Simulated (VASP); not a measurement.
# MgB15N15 (a cell with a defect) in VASP: a series of runs

MgB15N15 (a cell with a defect) is run at these levels: PBE; tasks: relaxation of the atoms.

Everything below comes from runs of VASP 6.6.1. Logs are shortened: lines on timing, memory, paths and dates and some standing lists are left out, and cuts for length are marked.

## 1. The cell of the first run

The cell holds a defect, 31 atoms: a = 6.277 Å, b = 6.277 Å, c = 6.277 Å, α = 109.47°, β = 109.47°, γ = 109.47°.

## 2. Relaxation of the atoms, PBE, collinear spin

File INCAR:

```
ALGO = Normal ; EDIFF = 1E-6
EDIFFG = -0.03 ; ENCUT = 520
GGA = PE ; IBRION = 2
ISIF = 2 ; ISMEAR = 0
ISPIN = 2 ; LASPH = T
LCHARG = F ; LORBIT = 11
LREAL = Auto ; LWAVE = F
MAGMOM = 0.2 0.01 0 0.03 0.01 0 0 0 0 0 0 0.03 0 0 0.01 0.02 0.02 0.01 0.02 0.02 0 0 0 0.01 0 0 0 0.02 0 0 0 ; NELECT = 123.0
NELM = 150 ; NSW = 100
NUPDOWN = 1.0 ; PREC = Accurate
SIGMA = 0.01
```

File KPOINTS:

```
Automatic mesh
0
Gamma
  1 1 1
  0.25 0.25 0.25
```

File POSCAR:

```
MgB15N15
1.0
   -3.6241103800      3.6241103800     -3.6241103800
    3.6241103800      3.6241103800      3.6241103800
    3.6241103800     -3.6241103800     -3.6241103800
B Mg N
15 1 15
Direct
    0.0000000000      0.0000000000      0.0000000000
    0.0000000000      0.2500000000      0.7500000000
    0.0000000000      0.5000000000      0.5000000000
    0.0000000000      0.7500000000      0.2500000000
    0.2500000000      0.0000000000      0.7500000000
    0.2500000000      0.5000000000      0.2500000000
    0.2500000000      0.7500000000      0.0000000000
    0.5000000000      0.0000000000      0.5000000000
    0.5000000000      0.2500000000      0.2500000000
    0.5000000000      0.5000000000      0.0000000000
    0.5000000000      0.7500000000      0.7500000000
    0.7500000000      0.0000000000      0.2500000000
    0.7500000000      0.2500000000      0.0000000000
    0.7500000000      0.5000000000      0.7500000000
    0.7500000000      0.7500000000      0.5000000000
    0.2500000000      0.2500000000      0.5000000000
    0.0000000000      0.2500000000      0.0000000000
    0.0000000000      0.5000000000      0.7500000000
    0.0000000000      0.7500000000      0.5000000000
    0.2500000000      0.0000000000      0.0000000000
    0.2500000000      0.2500000000      0.7500000000
    0.2500000000      0.5000000000      0.5000000000
    0.2500000000      0.7500000000      0.2500000000
    0.5000000000      0.0000000000      0.7500000000
    0.5000000000      0.2500000000      0.5000000000
    0.5000000000      0.5000000000      0.2500000000
    0.5000000000      0.7500000000      0.0000000000
    0.7500000000      0.0000000000      0.5000000000
    0.7500000000      0.2500000000      0.2500000000
    0.7500000000      0.5000000000      0.0000000000
    0.7500000000      0.7500000000      0.7500000000
```

Potentials or basis: VASP PAW PBE potentials, release 64 (B, Mg, N).

The run is started by

```
cat potpaw_PBE.64/B/POTCAR potpaw_PBE.64/Mg/POTCAR potpaw_PBE.64/N/POTCAR > POTCAR
mpirun -np 1 vasp_std > vasp.out
```

OUTCAR:

```text
EDIFF = 1E-6
   EDIFFG = -0.03
   ENCUT = 520
   GGA = PE
   IBRION = 2
   ISIF = 2
   ISMEAR = 0
   ISPIN = 2
   LASPH = T
   LORBIT = 11
   LREAL = Auto
   NELECT = 123.0
   NELM = 150
   NSW = 100
   NUPDOWN = 1.0
   PREC = Accurate

 ion  position               nearest neighbor table
   1  0.000  0.000  0.000-  17 1.57  20 1.57  31 1.57  16 2.56
   2  0.000  0.250  0.750-  17 1.57  18 1.57  21 1.57  28 1.57  16 2.56
   3  0.000  0.500  0.500-  18 1.57  19 1.57  22 1.57  29 1.57  16 2.56
   4  0.000  0.750  0.250-  19 1.57  23 1.57  30 1.57  16 2.56
   5  0.250  0.000  0.750-  19 1.57  20 1.57  21 1.57  24 1.57  16 2.56
   6  0.250  0.500  0.250-  17 1.57  22 1.57  23 1.57  26 1.57  16 2.56
   7  0.250  0.750  0.000-  18 1.57  20 1.57  23 1.57  27 1.57
   8  0.500  0.000  0.500-  23 1.57  24 1.57  25 1.57  28 1.57  16 2.56
   9  0.500  0.250  0.250-  20 1.57  25 1.57  26 1.57  29 1.57  16 2.56
  10  0.500  0.500  0.000-  21 1.57  26 1.57  27 1.57  30 1.57  16 2.56
  11  0.500  0.750  0.750-  22 1.57  24 1.57  27 1.57  31 1.57  16 2.56
  12  0.750  0.000  0.250-  27 1.57  28 1.57  29 1.57  16 2.56
  13  0.750  0.250  0.000-  17 1.57  24 1.57  29 1.57  30 1.57
  14  0.750  0.500  0.750-  18 1.57  25 1.57  30 1.57  31 1.57  16 2.56
  15  0.750  0.750  0.500-  19 1.57  26 1.57  28 1.57  31 1.57
  16  0.250  0.250  0.500-  21 1.57  22 1.57  25 1.57   6 2.56   8 2.56   9 2.56  10 2.56  11 2.56
                            14 2.56   2 2.56   3 2.56   5 2.56   1 2.56   4 2.56  12 2.56
  17  0.000  0.250  0.000-   1 1.57   2 1.57   6 1.57  13 1.57
  18  0.000  0.500  0.750-   2 1.57   3 1.57   7 1.57  14 1.57
  19  0.000  0.750  0.500-   3 1.57   4 1.57   5 1.57  15 1.57
  20  0.250  0.000  0.000-   1 1.57   5 1.57   7 1.57   9 1.57
  21  0.250  0.250  0.750-   2 1.57   5 1.57  10 1.57  16 1.57
  22  0.250  0.500  0.500-   3 1.57   6 1.57  11 1.57  16 1.57
  23  0.250  0.750  0.250-   4 1.57   6 1.57   7 1.57   8 1.57
  24  0.500  0.000  0.750-   5 1.57   8 1.57  11 1.57  13 1.57
  25  0.500  0.250  0.500-   8 1.57   9 1.57  14 1.57  16 1.57
  26  0.500  0.500  0.250-   6 1.57   9 1.57  10 1.57  15 1.57
  27  0.500  0.750  0.000-   7 1.57  10 1.57  11 1.57  12 1.57
  28  0.750  0.000  0.500-   2 1.57   8 1.57  12 1.57  15 1.57
  29  0.750  0.250  0.250-   3 1.57   9 1.57  12 1.57  13 1.57
  30  0.750  0.500  0.000-   4 1.57  10 1.57  13 1.57  14 1.57
  31  0.750  0.750  0.750-   1 1.57  11 1.57  14 1.57  15 1.57

  LATTYP: Found a body centered cubic cell.
 ALAT       =     7.2482207600

  Lattice vectors:

 A1 = (  -3.6241103800,   3.6241103800,  -3.6241103800)
 A2 = (   3.6241103800,   3.6241103800,   3.6241103800)
 A3 = (   3.6241103800,  -3.6241103800,  -3.6241103800)

Analysis of symmetry for initial positions (statically):
=====================================================================
 Subroutine PRICEL returns:
 Original cell was already a primitive cell.

 Routine SETGRP: Setting up the symmetry group for a
 body centered cubic supercell.

 Subroutine GETGRP returns: Found  6 space group operations
 (whereof  2 operations were pure point group operations)
 out of a pool of 48 trial point group operations.

The static configuration has the point symmetry C_1h.
 The point group associated with its full space group is C_3v.

Analysis of symmetry for dynamics (positions and initial velocities):
=====================================================================
 Subroutine PRICEL returns:
 Original cell was already a primitive cell.

 Routine SETGRP: Setting up the symmetry group for a
 body centered cubic supercell.

 Subroutine GETGRP returns: Found  6 space group operations
 (whereof  2 operations were pure point group operations)
 out of a pool of 48 trial point group operations.

The dynamic configuration has the point symmetry C_1h.
 The point group associated with its full space group is C_3v.

Analysis of structural, dynamic, and magnetic symmetry:
=====================================================================
 Subroutine PRICEL returns:
 Original cell was already a primitive cell.

 Routine SETGRP: Setting up the symmetry group for a
 body centered cubic supercell.

 Subroutine GETGRP returns: Found  2 space group operations
[... 137 lines left out ...]
   EDIFF  = 0.1E-05   stopping-criterion for ELM
   LREAL  =      T    real-space projection
   EDIFFG = -.3E-01   stopping-criterion for IOM
   NSW    =    100    number of steps for IOM
   IBRION =      2    ionic relax: 0-MD 1-quasi-New 2-CG
   NFREE  =      1    steps in history (QN), initial steepest desc. (CG)
   ISIF   =      2    stress and relaxation
   ISYM   =      2    0-nonsym 1-usesym 2-fastsym
   POTIM  = 0.5000    time-step for ionic-motion
   TEBEG  =    0.0;   TEEND  =   0.0 temperature during run
   PSTRESS=    0.0 pullay stress
   NELECT =     123.0000    total number of electrons
   NUPDOWN=       1.0000    fix difference up-down
[... 16 lines left out ...]
   LEPSILON=     F    determine dielectric tensor
   LRPA    =     F    only Hartree local field effects (RPA)
 conjugate gradient relaxation of ions
 spin polarized calculation
 Gauss-broadening in eV      SIGMA  =   0.01
  energy-cutoff  :      520.00
  volume of cell :      190.40
 maximum number of plane-waves:      5072
 NGX is ok and might be reduce to    48
   NGX = 23   NGY = 23   NGZ = 23

--------------------------------------- Ionic step        1  -------------------------------------------

 number of electron     123.0000037 magnetization       1.0000032

 Free energy of the ion-electron system (eV)
  ---------------------------------------------------
  ext. energy  EPLUGINS =         0.00000000
  ---------------------------------------------------
  free energy    TOTEN  =      -240.33484448 eV

  energy without entropy =     -240.33468774  energy(sigma->0) =     -240.33476611

------------------------ aborting loop because EDIFF is reached ----------------------------------------

  FORCE on cell =-STRESS in cart. coord.  units (eV):
  Direction    XX          YY          ZZ          XY          YZ          ZX
  --------------------------------------------------------------------------------------
  -------------------------------------------------------------------------------------
  Total       34.9835705     39.7573092     34.9835705    -10.8396743     10.8396741      5.2640349
  in kB      294.3814729    334.5517642    294.3814729    -91.2142256     91.2142241     44.2960604
  external PRESSURE =     307.7715700 kB  Pullay stress =       0.0000000 kB
[... 176 lines left out ...]
  FREE ENERGIE OF THE ION-ELECTRON SYSTEM (eV)
  ---------------------------------------------------
  free  energy   TOTEN  =      -245.9877443926 eV

  energy  without entropy=     -245.9877443926  energy(sigma->0) =     -245.98774439

[... ionic steps 4 to 15 ...]

--------------------------------------- Ionic step       16  -------------------------------------------

 number of electron     123.0000007 magnetization       1.0000000

------------------------ aborting loop because EDIFF is reached ----------------------------------------
[... 125 lines left out ...]
--------------------------------------- Ionic step       18  -------------------------------------------

 number of electron     123.0000007 magnetization       1.0000000

 Free energy of the ion-electron system (eV)
  ---------------------------------------------------
  ext. energy  EPLUGINS =         0.00000000
  ---------------------------------------------------
  free energy    TOTEN  =      -246.95709998 eV

  energy without entropy =     -246.95709998  energy(sigma->0) =     -246.95709998

 E-fermi :   7.2487     XC(G=0): -12.6906

 val. band max:       10.4964632083   @ k =   0.2500   0.2500   0.2500
 cond. band min:      11.3225570386   @ k =   0.2500   0.2500   0.2500
 fundamental gap:      0.8260938303
 Fermi energy:        10.6027589035

 spin component 1

 k-point     1 :       0.2500    0.2500    0.2500
  band No.  band energies     occupation
      1     -11.7869      1.00000
      2     -11.7823      1.00000
      3     -11.6203      1.00000
      4     -10.8678      1.00000
      5      -8.7506      1.00000
      6      -8.6994      1.00000
[... 65 lines left out ...]
     72      15.0635      0.00000
     73      15.1828      0.00000
 Fermi energy:         7.2487209572

 spin component 2

 k-point     1 :       0.2500    0.2500    0.2500
  band No.  band energies     occupation
      1     -11.7652      1.00000
      2     -11.7517      1.00000
      3     -11.5983      1.00000
      4     -10.8369      1.00000
      5      -8.7182      1.00000
      6      -8.6763      1.00000
[... 65 lines left out ...]
     72      15.1259      0.00000
     73      15.2863      0.00000
 [bands above 73 left out]

------------------------ aborting loop because EDIFF is reached ----------------------------------------

  FORCE on cell =-STRESS in cart. coord.  units (eV):
  Direction    XX          YY          ZZ          XY          YZ          ZX
  --------------------------------------------------------------------------------------
  -------------------------------------------------------------------------------------
  Total       23.3405756     32.8979739     23.3405756     -4.9866265      4.9866262     -1.2804942
  in kB      196.4074253    276.8314920    196.4074253    -41.9617106     41.9617079    -10.7751657
  external PRESSURE =     223.2154475 kB  Pullay stress =       0.0000000 kB
[... 46 lines left out ...]
  FREE ENERGIE OF THE ION-ELECTRON SYSTEM (eV)
  ---------------------------------------------------
  free  energy   TOTEN  =      -246.9570999789 eV

  energy  without entropy=     -246.9570999789  energy(sigma->0) =     -246.95709998

 reached required accuracy - stopping structural energy minimisation

 total charge

# of ion       s       p       d       tot
------------------------------------------
    1        0.674   1.377   0.000   2.051
    2        0.683   1.396   0.000   2.079
    3        0.683   1.396   0.000   2.079
    4        0.678   1.313   0.000   1.991
    5        0.683   1.396   0.000   2.079
    6        0.677   1.364   0.000   2.041
[... 23 lines left out ...]
   30        1.213   2.771   0.000   3.984
   31        1.211   2.771   0.000   3.982
--------------------------------------------------
tot         28.676  62.679   0.107  91.462

 magnetization (x)

# of ion       s       p       d       tot
------------------------------------------
    1        0.050   0.281   0.000   0.331
    2        0.002   0.010   0.000   0.012
    3        0.001   0.004   0.000   0.005
    4        0.009   0.044   0.000   0.053
    5        0.002   0.010   0.000   0.012
    6        0.001   0.002   0.000   0.003
[... 23 lines left out ...]
   30       -0.000  -0.001   0.000  -0.001
   31       -0.001   0.002   0.000   0.001
--------------------------------------------------
tot          0.090   0.522   0.016   0.628
```

It took 23 min on 1 thread of Intel Xeon Platinum 8375C at 2.90GHz (Ice Lake), shared host; peak memory 0.42 GiB.

Results:

| Item | Value |
| --- | --- |
| Free energy | -246.9571 eV |
| Energy gained by relaxing | 213.6 meV/atom |
| Ionic steps | 18 |
| Largest force after relaxing | 0.015 eV/Å |
| Net moment | 1.00 μB per cell |
| Site moments | B +0.33, +0.01, +0.05, +0.00 (each value once); Mg +0.04; N +0.02, +0.01, +0.00, -0.00 (each value once) μB |
| Valence electrons inside the program's atomic spheres | B 2.05, 2.08, 1.99, 2.04, 2.09, 2.07, 2.11 (each value once); Mg 0.63; N 3.99, 3.98, 4.06, 4.07, 3.95, 3.96 (each value once) |

Forces on the atoms (eV/Å):
```
B    0.001 -0.005 -0.001
B   -0.005  0.005 -0.009
B    0.005  0.003 -0.001
B    0.001  0.000 -0.002
B    0.009  0.005  0.005
B    0.007  0.000 -0.001
B   -0.006  0.001 -0.002
B    0.001  0.003 -0.005
B    0.001  0.000 -0.007
B   -0.005 -0.001  0.005
B    0.002 -0.003  0.003
B    0.002  0.000 -0.001
B    0.002  0.001  0.006
B   -0.003 -0.003 -0.002
B    0.000 -0.003  0.000
Mg  -0.004  0.014  0.004
N    0.001 -0.003  0.004
N   -0.001 -0.001 -0.002
N    0.000 -0.005  0.004
N   -0.004 -0.003 -0.001
N   -0.001  0.001  0.001
N   -0.004  0.003 -0.001
N   -0.002  0.002 -0.002
N    0.002 -0.001  0.001
N    0.001  0.003  0.004
N   -0.002 -0.011  0.002
N    0.004  0.004 -0.002
N   -0.004 -0.005  0.000
N    0.002  0.002  0.002
N    0.002  0.004 -0.004
N   -0.002 -0.003  0.002
```

The path:
```csv
step,energy change (eV),largest force (eV/Å),pressure (GPa)
1,0.0000,14.9545,30.78
2,7.3628,13.3405,38.23
3,-5.6529,2.2492,23.42
4,-5.6876,2.6536,23.38
5,-5.6933,2.9104,23.38
6,-6.2930,1.0944,22.91
7,-6.3253,1.4517,22.89
8,-6.5285,0.6150,22.80
9,-6.5304,0.5691,22.79
10,-6.5971,0.3418,22.42
11,-6.5972,0.3531,22.41
12,-6.6172,0.1648,22.28
13,-6.6177,0.1248,22.29
14,-6.6213,0.0971,22.29
15,-6.6215,0.0717,22.29
16,-6.6221,0.0311,22.31
17,-6.6221,0.0324,22.31
18,-6.6223,0.0150,22.32
```

Final structure:
```xyz
31
Lattice="-3.6241 3.6241 -3.6241 3.6241 3.6241 3.6241 3.6241 -3.6241 -3.6241" Properties=species:S:1:pos:R:3 pbc="T T T"
B     3.5647   -3.5330   -3.5647
B     3.6385   -1.7995   -1.8446
B     3.6348    0.0361   -0.0209
B     0.0112    5.3338   -1.7997
B     1.8446   -1.7995   -3.6385
B     1.8641    1.8279    0.0072
B     1.8290    3.6310    1.8156
B     0.0209    0.0361   -3.6348
B    -0.0072    1.8279   -1.8641
B     3.6191   -0.0329   -3.6191
B     3.6296    1.8225   -1.8002
B     1.7997    5.3338   -0.0112
B    -1.8156    3.6310   -1.8290
B     1.8002    1.8225   -3.6296
B     1.8267    3.6129   -1.8267
Mg    1.5200   -0.2408   -1.5200
N     0.9336    0.9295    0.9231
N     4.5418   -0.8770   -0.9306
N     0.9356    4.5105   -2.7171
N    -0.9231    0.9295   -0.9336
N     2.8019   -0.9938   -2.8019
N     2.8242    1.0175   -0.8151
N     2.7692    2.7446    0.9520
N     0.9306   -0.8770   -4.5418
N     0.8151    1.0175   -2.8242
N     0.9280    2.7237   -0.9280
N     0.9030    4.5158    0.8989
N     2.7171    4.5105   -0.9356
N    -0.9520    2.7446   -2.7692
N    -0.8989    4.5158   -0.9030
N     2.7252    2.7218   -2.7252
```

Caveat: the k points lie up to 1.23 Å⁻¹ apart; the cell carries a net charge on a neutralising background, which shifts energy and pressure; the cell is charged against a uniform background, so pressure and absolute levels hang on convention; the total moment is fixed, so each spin has its own Fermi level.

## 3. Relaxation of the atoms, PBE

File INCAR:

```
PREC = Accurate
ENCUT = 520
EDIFF = 1E-6
ISMEAR = -1
SIGMA = 0.01
LREAL = Auto
LASPH = True
NELM = 100
ALGO = Normal
ISIF = 2
LWAVE = False
LCHARG = False
GGA = PE
IBRION = 2
NSW = 100
EDIFFG = -0.03
NELECT = 120.0
```

KPOINTS is that of step 2.

POSCAR is that of step 2.

Potentials or basis: VASP PAW PBE potentials, release 64 (B, Mg, N).

The run is started by

```
cat potpaw_PBE.64/B/POTCAR potpaw_PBE.64/Mg/POTCAR potpaw_PBE.64/N/POTCAR > POTCAR
mpirun -np 1 vasp_std > vasp.out
```

Wall time 18 min (1 thread of Intel Xeon Platinum 8259CL at 2.50GHz (Skylake/Cascade Lake), shared host); peak memory 0.34 GiB.

It converged, with:

| Property | Result |
| --- | --- |
| Free energy | -272.9644 eV |
| Energy gained by relaxing | 274.0 meV/atom |
| Ionic steps | 34 |
| Largest force after relaxing | 0.030 eV/Å |

Forces on the atoms (eV/Å):
```
B    0.021  0.000 -0.021
B   -0.003  0.004  0.010
B   -0.003 -0.010 -0.004
B    0.021  0.021  0.000
B   -0.010  0.004  0.003
B   -0.010 -0.003 -0.004
B    0.004  0.000  0.000
B    0.004 -0.010  0.003
B    0.004 -0.003  0.010
B    0.004 -0.002 -0.004
B    0.004  0.004  0.002
B    0.000  0.021 -0.021
B    0.000  0.000 -0.004
B   -0.002  0.004 -0.004
B    0.000  0.004  0.000
Mg   0.005  0.005 -0.005
N   -0.006 -0.004  0.005
N   -0.006  0.006 -0.006
N   -0.006 -0.005  0.004
N   -0.005 -0.004  0.006
N   -0.006  0.019  0.006
N   -0.006 -0.006 -0.019
N   -0.005 -0.006  0.004
N    0.006  0.006  0.006
N    0.019 -0.006  0.006
N    0.006 -0.006 -0.006
N   -0.007 -0.009  0.009
N   -0.004 -0.005  0.006
N   -0.004 -0.006  0.005
N   -0.009 -0.009  0.007
N   -0.009 -0.007  0.009
```

Step by step:
```csv
step,energy change (eV),largest force (eV/Å),pressure (GPa)
1,0.0000,15.1402,-0.57
2,4.2578,12.4243,3.29
3,-6.3952,1.5434,-7.71
4,-6.4136,1.7476,-7.76
5,-6.4172,1.9354,-7.79
6,-6.8344,1.0534,-7.78
7,-6.8921,1.2581,-7.92
8,-7.0507,0.7219,-7.48
9,-7.0586,0.8505,-7.34
10,-7.2068,1.1510,-6.85
11,-7.4912,2.4458,-5.88
12,-7.4975,3.0177,-5.72
13,-7.5239,3.0937,-5.66
14,-7.5818,3.1053,-5.54
15,-7.5442,2.9598,-5.29
16,-7.5929,3.0637,-5.46
17,-7.6525,2.9967,-5.42
18,-7.8141,2.7961,-5.28
19,-8.0569,2.3897,-4.91
20,-8.1958,1.5630,-3.77
21,-8.2070,1.7459,-4.07
22,-8.2781,1.5646,-4.03
23,-8.3968,1.0185,-3.74
24,-8.4052,0.8333,-3.61
25,-8.4391,0.6576,-3.45
26,-8.4642,0.3336,-3.13
27,-8.4737,0.2818,-3.01
28,-8.4826,0.1949,-2.75
29,-8.4900,0.1007,-2.67
30,-8.4914,0.0856,-2.62
31,-8.4931,0.0429,-2.63
32,-8.4932,0.0538,-2.63
33,-8.4935,0.0307,-2.61
34,-8.4935,0.0297,-2.61
```

Final structure:
```
B Mg N
1.0
    -3.62411    3.62411   -3.62411
     3.62411    3.62411    3.62411
     3.62411   -3.62411   -3.62411
B Mg N
15 1 15
Direct
  0.99937 0.99937 0.93862
  0.01156 0.25838 0.75440
  0.01156 0.50440 0.50838
  0.99937 0.68862 0.24937
  0.25838 0.01156 0.75440
  0.25838 0.50440 0.26156
  0.24406 0.74985 0.99985
  0.50440 0.01156 0.50838
  0.50440 0.25838 0.26156
  0.49965 0.49965 0.00476
  0.49965 0.75476 0.74965
  0.68862 0.99937 0.24937
  0.74985 0.24406 0.99985
  0.75476 0.49965 0.74965
  0.74985 0.74985 0.49406
  0.18009 0.18009 0.43009
  0.00112 0.24882 0.00906
  0.00848 0.50589 0.75589
  0.00112 0.75906 0.49882
  0.24882 0.00112 0.00906
  0.25385 0.25385 0.77872
  0.25385 0.52872 0.50385
  0.24882 0.75906 0.25112
  0.50589 0.00848 0.75589
  0.52872 0.25385 0.50385
  0.50589 0.50589 0.25848
  0.50373 0.75382 0.00382
  0.75906 0.00112 0.49882
  0.75906 0.24882 0.25112
  0.75382 0.50373 0.00382
  0.75382 0.75382 0.75373
```

Levels at points of the mesh, in eV from the Fermi level:
| k point | band 57 | band 58 | band 59 | band 60 | band 61 | band 62 | band 63 | band 64 |
| --- | --- | --- | --- | --- | --- | --- | --- | --- |
| (0.25, 0.25, 0.25) | -1.80 | -1.75 | -0.30 | -0.30 | 0.84 | 3.88 | 3.88 | 6.35 |

Caveat: the k points lie up to 1.23 Å⁻¹ apart; the cell carries a net charge on a neutralising background, which shifts energy and pressure; the cell is charged against a uniform background, so pressure and absolute levels hang on convention.
